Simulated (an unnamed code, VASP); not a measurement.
Two plane-wave programs on AgB2

Contents of INCAR:

```
SYSTEM = AgB2
ALGO = Normal
EDIFF = 1E-6
EDIFFG = -0.02
ENCUT = 600
GGA = PS
IBRION = 2
ISIF = 3
ISMEAR = -1
LASPH = .True.
LCHARG = .False.
LREAL = .False.
LWAVE = .False.
NELM = 80
NSW = 40
PREC = Accurate
SIGMA = 0.05
```

The input KPOINTS:

```
k-points
0
Gamma
  10 10 8
  0 0 0
```

POSCAR

```
AgB2
1.0
    3.0000000000      0.0000000000      0.0000000000
   -1.5000000000      2.5980762114      0.0000000000
    0.0000000000      0.0000000000      3.2400000000
Ag B
1 2
Direct
    0.0000000000      0.0000000000      0.0000000000
    0.6666666667      0.3333333333      0.5000000000
    0.3333333333      0.6666666667      0.5000000000
```

The input input.yaml:

```yaml
crystal:
  lattice:
    - [3.0, 0.0, 0.0]
    - [-1.5, 2.5980762114, 0.0]
    - [0.0, 0.0, 3.24]
  atoms:
    - { symbol: Ag, position: [0.0, 0.0, 0.0] }
    - { symbol: B, position: [0.6666666667, 0.3333333333, 0.5] }
    - { symbol: B, position: [0.3333333333, 0.6666666667, 0.5] }
hamiltonian:
  xc: pbesol
  pseudopotentials: { kind: paw }
kpoints:
  mp_grid: { grid: [10, 10, 8] }
scf:
  occupations: { method: fermi_dirac, width: 0.05 }
output:
  forces: true
  stress: true
  eigenvalues: true
relax:
  f_tol: 0.01
  max_steps: 40
  cell: { stress_tol: 0.05 }
```

Alike in both runs: task relaxation of cell and atoms; functional PBEsol; k mesh 10 × 10 × 8; occupations fermi-dirac, width 0.05 eV; no spin polarisation.

```csv
,VASP,unnamed code
version,VASP 6.6.1,unnamed code
potentials or method,"VASP PAW PBE potentials, release 64 (Ag, B)",unnamed-code PAW
plane-wave cutoff (eV),600,420
valence electrons in the cell,17,25
```

|  | VASP | unnamed code | unnamed code less VASP |
| --- | --- | --- | --- |
| gap on the k mesh at the Fermi level, each at its own relaxed structure (eV) | none | none | - |
| relaxed volume (Å³/atom) | 10.32 | 10.33 | +0.004 |
| relaxed cell length with the largest relative difference (Å) | 3.966 | 3.969 | +0.0031 |
| energy change over the relaxation (meV/atom) | -337 | -339 | -1.7 |

A gap of «none» marks a metal or a gap that the smearing closes. The two sets of potentials don't hold the same shells in valence.

Caveats: the volume moved by over 15 %; the PAW data sets were made with another functional, which shifts forces and pressure a little (VASP); the plane-wave basis is chosen anew once the cell has moved, so the energies of steps on either side of that aren't comparable (unnamed code); the PAW data sets come from PBE, with cores solved anew for the run's functional, which leaves a small shift of forces and pressure (unnamed code). Zero-point motion and thermal expansion aren't in these numbers.

Run times:

- unnamed code: 16 s of wall time on 2 threads of an Arm Neoverse V1, started by `dft run input.yaml --threads 2 --pin off --max-ram 5632MiB --backend cpu --events-out ev --progress --plain --runs-dir out`.

Each run was timed once on a shared host, so it is rough. The unnamed code's time covers its whole relaxation, of 13 steps. The unnamed code was a development build. These times show the scale of the cost.
